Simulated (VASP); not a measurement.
# Ga2Pt (Fm-3m) in VASP: notebook

Runs on Ga2Pt. Level: PBE. Tasks: single point, relaxation of cell and atoms.

Everything below comes from runs of VASP 6.6.1. Logs are shortened: lines on timing, memory, paths and dates and some standing lists are left out, and cuts for length are marked.

### Step 1. The crystal as given

The structure is cubic, space group Fm-3m (No. 225). Conventional cell: a = 6.012 Å, b = 6.012 Å, c = 6.012 Å, α = 90.00°, β = 90.00°, γ = 90.00°. Around Ga (site symmetry -43m) lie 4 Pt at 2.60 Å. Around Pt (site symmetry m-3m) lie 8 Ga at 2.60 Å.

The cell comes from a database or a generator and needn't be the stable form of this composition.

### Step 2. Single point, PBE

INCAR

```
PREC = Accurate ; ENCUT = 520
EDIFF = 1E-7 ; ISMEAR = 0
SIGMA = 0.1 ; LREAL = False
LASPH = True ; NELM = 100
ALGO = Fast ; ISIF = 2
LWAVE = False ; LCHARG = True
GGA = PE ; LELF = True
LVHAR = True ; NBANDS = 25
```

KPOINTS

```
Automatic mesh
0
Gamma
  6 6 6
```

POSCAR

```
Ga2Pt
1.0
    0.0000000000      3.0059207508      3.0059207508
    3.0059207508      0.0000000000      3.0059207508
    3.0059207508      3.0059207508      0.0000000000
Ga Pt
2 1
Direct
    0.7500000000      0.7500000000      0.7500000000
    0.2500000000      0.2500000000      0.2500000000
    0.0000000000      0.0000000000      0.0000000000
```

Potentials or basis: VASP PAW PBE potentials, release 64 (Ga_d, Pt).

The run is started by

```bash
$ cat potpaw_PBE.64/Ga_d/POTCAR potpaw_PBE.64/Pt/POTCAR > POTCAR
$ mpirun -np 1 vasp_std > vasp.out
```

OUTCAR:

```text
PREC = Accurate
   ENCUT = 520
   EDIFF = 1E-7
   ISMEAR = 0
   LREAL = False
   LASPH = True
   NELM = 100
   ISIF = 2
   GGA = PE

 ion  position               nearest neighbor table
   1  0.750  0.750  0.750-   3 2.60   3 2.60   3 2.60   3 2.60
   2  0.250  0.250  0.250-   3 2.60   3 2.60   3 2.60   3 2.60
   3  0.000  0.000  0.000-   1 2.60   1 2.60   1 2.60   1 2.60   2 2.60   2 2.60   2 2.60   2 2.60

  LATTYP: Found a face centered cubic cell.
 ALAT       =     6.0118415016

  Lattice vectors:

 A1 = (   0.0000000000,   3.0059207508,   3.0059207508)
 A2 = (   3.0059207508,   0.0000000000,   3.0059207508)
 A3 = (   3.0059207508,   3.0059207508,   0.0000000000)

Analysis of symmetry for initial positions (statically):
=====================================================================
 Subroutine PRICEL returns:
 Original cell was already a primitive cell.

 Routine SETGRP: Setting up the symmetry group for a
 face centered cubic supercell.

 Subroutine GETGRP returns: Found 48 space group operations
 (whereof 48 operations were pure point group operations)
 out of a pool of 48 trial point group operations.

The static configuration has the point symmetry O_h .

Analysis of symmetry for dynamics (positions and initial velocities):
=====================================================================
 Subroutine PRICEL returns:
 Original cell was already a primitive cell.

 Routine SETGRP: Setting up the symmetry group for a
 face centered cubic supercell.

 Subroutine GETGRP returns: Found 48 space group operations
 (whereof 48 operations were pure point group operations)
 out of a pool of 48 trial point group operations.

The dynamic configuration has the point symmetry O_h .

 Subroutine INISYM returns: Found 48 space group operations
 (whereof 48 operations are pure point group operations),
 and found     1 'primitive' translations

----------------------------------------------------------------------------------------

                                     Primitive cell

  volume of cell :      54.3204

  direct lattice vectors                    reciprocal lattice vectors
     0.000000000  3.005920751  3.005920751    -0.166338384  0.166338384  0.166338384
     3.005920751  0.000000000  3.005920751     0.166338384 -0.166338384  0.166338384
     3.005920751  3.005920751  0.000000000     0.166338384  0.166338384 -0.166338384

  length of vectors
     4.251013893  4.251013893  4.251013893     0.288106532  0.288106532  0.288106532

  position of ions in fractional coordinates (direct lattice)
     0.750000000  0.750000000  0.750000000
     0.250000000  0.250000000  0.250000000
     0.000000000  0.000000000  0.000000000

  ion indices of the primitive-cell ions
   primitive index   ion index
                 1           1
                 2           2
                 3           3

----------------------------------------------------------------------------------------

 KPOINTS: Automatic mesh

Automatic generation of k-mesh.
 Grid dimensions read from file:
 generate k-points for:    6    6    6

 Generating k-lattice:

  Cartesian coordinates                     Fractional coordinates (reciprocal lattice)
    -0.027723064  0.027723064  0.027723064     0.166666667  0.000000000  0.000000000
     0.027723064 -0.027723064  0.027723064     0.000000000  0.166666667  0.000000000
     0.027723064  0.027723064 -0.027723064     0.000000000  0.000000000  0.166666667

  Length of vectors
     0.048017755  0.048017755  0.048017755

  Shift w.r.t. Gamma in fractional coordinates (k-lattice)
     0.000000000  0.000000000  0.000000000

 Subroutine IBZKPT returns following result:
 ===========================================

 Found     16 irreducible k-points:

 Following reciprocal coordinates:
            Coordinates               Weight
  0.000000  0.000000  0.000000      1.000000
  0.166667  0.000000  0.000000      8.000000
  0.333333  0.000000  0.000000      8.000000
  0.500000  0.000000  0.000000      4.000000
  0.166667  0.166667  0.000000      6.000000
  0.333333  0.166667  0.000000     24.000000
[... 8 lines left out ...]
 -0.333333  0.333333  0.166667     24.000000
 -0.333333  0.500000  0.166667     12.000000
   k-points           NKPTS =     16   k-points in BZ     NKDIM =     16   number of bands    NBANDS=     25
   number of dos      NEDOS =    301   number of ions     NIONS =      3
   total plane-waves  NPLWV =  32768
   dimension x,y,z NGX =    32 NGY =   32 NGZ =   32
   dimension x,y,z NGXF=    64 NGYF=   64 NGZF=   64
   ions per type =               2   1
   NGX,Y,Z   is equivalent  to a cutoff of  12.51, 12.51, 12.51 a.u.
   NGXF,Y,Z  is equivalent  to a cutoff of  25.03, 25.03, 25.03 a.u.
 SYSTEM =  unknown system
   PREC   = accura    normal or accurate (medium, high low for compatibility)
   ISTART =      0    job   : 0-new  1-cont  2-samecut
   ICHARG =      2    charge: 1-file 2-atom 10-const
   ISPIN  =      1    spin polarized calculation?
   LNONCOLLINEAR =      F non collinear calculations
   LSORBIT =      F    spin-orbit coupling
   LASPH  =      T    aspherical Exc in radial PAW
   ENCUT  =  520.0 eV  38.22 Ry    6.18 a.u.   7.90  7.90  7.90*2*pi/ulx,y,z
   NELM   =    100;   NELMIN=  2; NELMDL= -5     # of ELM steps
   EDIFF  = 0.1E-06   stopping-criterion for ELM
   LREAL  =      F    real-space projection
   EDIFFG = 0.1E-05   stopping-criterion for IOM
   NSW    =      0    number of steps for IOM
   IBRION =     -1    ionic relax: 0-MD 1-quasi-New 2-CG
   NFREE  =      0    steps in history (QN), initial steepest desc. (CG)
   ISIF   =      2    stress and relaxation
   ISYM   =      2    0-nonsym 1-usesym 2-fastsym
   POTIM  = 0.5000    time-step for ionic-motion
   TEBEG  =    0.0;   TEEND  =   0.0 temperature during run
   PSTRESS=    0.0 pullay stress
   NELECT =      36.0000    total number of electrons
   NUPDOWN=      -1.0000    fix difference up-down
   EMIN   =  10.00;   EMAX   =-10.00  energy-range for DOS
   EFERMI =   0.00;   METHOD = LEGACY
   ISMEAR =     0;   SIGMA  =   0.10  broadening in eV -4-tet -1-fermi 0-gaus
   EFERMI_NEDOS =   21; number of points for ismear=-14 and -15
   IALGO  =     68    algorithm
   IMIX   =      4    mixing-type and parameters
     AMIX     =   0.40;   BMIX     =  1.00
     AMIX_MAG =   1.60;   BMIX_MAG =  1.00
  volume/ion in A,a.u.               =      18.11       122.19
  Fermi-wavevector in a.u.,A,eV,Ry     =   1.427320  2.697244 27.718381  2.037244
  Thomas-Fermi vector in A             =   2.547503
   LORBIT       =      0    0 simple, 1 ext, 2 COOP (PROOUT), +10 PAW based schemes
   GGA     = PE    functional components
   LHFCALC =     F    Hartree Fock is set to
   AEXX    =    0.0000 exact exchange contribution
   IVDW    =     0    specifies the selected vdW correction
   LEPSILON=     F    determine dielectric tensor
   LRPA    =     F    only Hartree local field effects (RPA)
 non-spin polarized calculation
 RMM-DIIS sequential band-by-band and
 Gauss-broadening in eV      SIGMA  =   0.10
  energy-cutoff  :      520.00
  volume of cell :       54.32
 maximum number of plane-waves:      1484
   NGX = 15   NGY = 15   NGZ = 15

 number of electron      36.0000005 magnetization

 Free energy of the ion-electron system (eV)
  ---------------------------------------------------
  ext. energy  EPLUGINS =         0.00000000
  ---------------------------------------------------
  free energy    TOTEN  =       -13.62685932 eV

  energy without entropy =      -13.62206456  energy(sigma->0) =      -13.62446194

 E-fermi :   6.5780     XC(G=0): -11.3821

 val. band max:        6.5674673435   @ k =   0.0000   0.0000   0.0000
 cond. band min:       6.6935036210   @ k =  -0.3333   0.3333   0.0000
 fundamental gap:      0.1260362775
 Fermi energy:         6.5780419056

 k-point     1 :       0.0000    0.0000    0.0000
  band No.  band energies     occupation
      1      -8.2884      2.00000
      2      -8.2884      2.00000
      3      -8.1993      2.00000
      4      -8.1993      2.00000
      5      -8.1993      2.00000
      6      -8.0480      2.00000
[... 17 lines left out ...]
     24      12.8587      0.00000
     25      12.8587      0.00000

 k-point     2 :       0.1667    0.0000    0.0000
  band No.  band energies     occupation
      1      -8.2640      2.00000
      2      -8.2640      2.00000
      3      -8.2022      2.00000
      4      -8.1891      2.00000
      5      -8.1891      2.00000
      6      -8.0573      2.00000
[... 17 lines left out ...]
     24      13.5178      0.00000
     25      13.8405      0.00000

 k-point     3 :       0.3333    0.0000    0.0000
  band No.  band energies     occupation
      1      -8.1986      2.00000
      2      -8.1986      2.00000
      3      -8.1894      2.00000
      4      -8.1614      2.00000
      5      -8.1614      2.00000
      6      -8.0834      2.00000
[... 17 lines left out ...]
     24      14.9357      0.00000
     25      15.9784      0.00000

 k-point     4 :       0.5000    0.0000    0.0000
  band No.  band energies     occupation
      1      -8.1624      2.00000
      2      -8.1326      2.00000
      3      -8.1326      2.00000
      4      -8.1186      2.00000
      5      -8.1186      2.00000
      6      -8.1151      2.00000
[... 17 lines left out ...]
     24      17.4637      0.00000
     25      17.5747      0.00000
[... 253 lines left out ...]
 k-point    14 :       0.5000    0.3333    0.1667
  band No.  band energies     occupation
      1      -8.2312      2.00000
      2      -8.2172      2.00000
      3      -8.1435      2.00000
      4      -8.1336      2.00000
      5      -8.1244      2.00000
      6      -8.1232      2.00000
[... 17 lines left out ...]
     24      15.7032      0.00000
     25      16.9385      0.00000

 k-point    15 :      -0.3333    0.3333    0.1667
  band No.  band energies     occupation
      1      -8.1973      2.00000
      2      -8.1916      2.00000
      3      -8.1874      2.00000
      4      -8.1630      2.00000
      5      -8.1201      2.00000
      6      -8.1130      2.00000
[... 17 lines left out ...]
     24      14.9475      0.00000
     25      16.0791      0.00000

 k-point    16 :      -0.3333    0.5000    0.1667
  band No.  band energies     occupation
      1      -8.2270      2.00000
      2      -8.2229      2.00000
      3      -8.1908      2.00000
      4      -8.1422      2.00000
      5      -8.1218      2.00000
      6      -8.1089      2.00000
[... 17 lines left out ...]
     24      15.9700      0.00000
     25      17.9460      0.00000

------------------------ aborting loop because EDIFF is reached ----------------------------------------

  FORCE on cell =-STRESS in cart. coord.  units (eV):
  Direction    XX          YY          ZZ          XY          YZ          ZX
  --------------------------------------------------------------------------------------
  -------------------------------------------------------------------------------------
  Total        0.0224660      0.0224660      0.0224660      0.0000000      0.0000000     -0.0000000
  in kB        0.6626343      0.6626343      0.6626343      0.0000000      0.0000000     -0.0000000
  external PRESSURE =       0.6626343 kB  Pullay stress =       0.0000000 kB

 VOLUME and BASIS-vectors are now :
 -----------------------------------------------------------------------------
  energy-cutoff  :      520.00
  volume of cell :       54.32
      direct lattice vectors                 reciprocal lattice vectors
     0.000000000  3.005920751  3.005920751    -0.166338384  0.166338384  0.166338384
     3.005920751  0.000000000  3.005920751     0.166338384 -0.166338384  0.166338384
     3.005920751  3.005920751  0.000000000     0.166338384  0.166338384 -0.166338384

 POSITION                                       TOTAL-FORCE (eV/Angst)
 -----------------------------------------------------------------------------------
      4.50888      4.50888      4.50888         0.000000      0.000000     -0.000000
      1.50296      1.50296      1.50296        -0.000000     -0.000000      0.000000
      0.00000      0.00000      0.00000         0.000000     -0.000000     -0.000000
 -----------------------------------------------------------------------------------
    total drift:                               -0.000000     -0.000000      0.000000

  FREE ENERGIE OF THE ION-ELECTRON SYSTEM (eV)
  ---------------------------------------------------
  free  energy   TOTEN  =       -13.6268593179 eV

  energy  without entropy=      -13.6220645591  energy(sigma->0) =      -13.62446194
```

It took 25 s on 1 thread of Intel Xeon Platinum 8488C (Sapphire Rapids), shared host; peak memory 0.18 GiB.

Results:

* Free energy: -13.6269 eV
* Pressure: 0.1 GPa
* Band gap on the k mesh: none (metal or under the smearing width)

The run has no spin-orbit coupling, so splittings on Pt are missing.

[end of part 1 of 2]
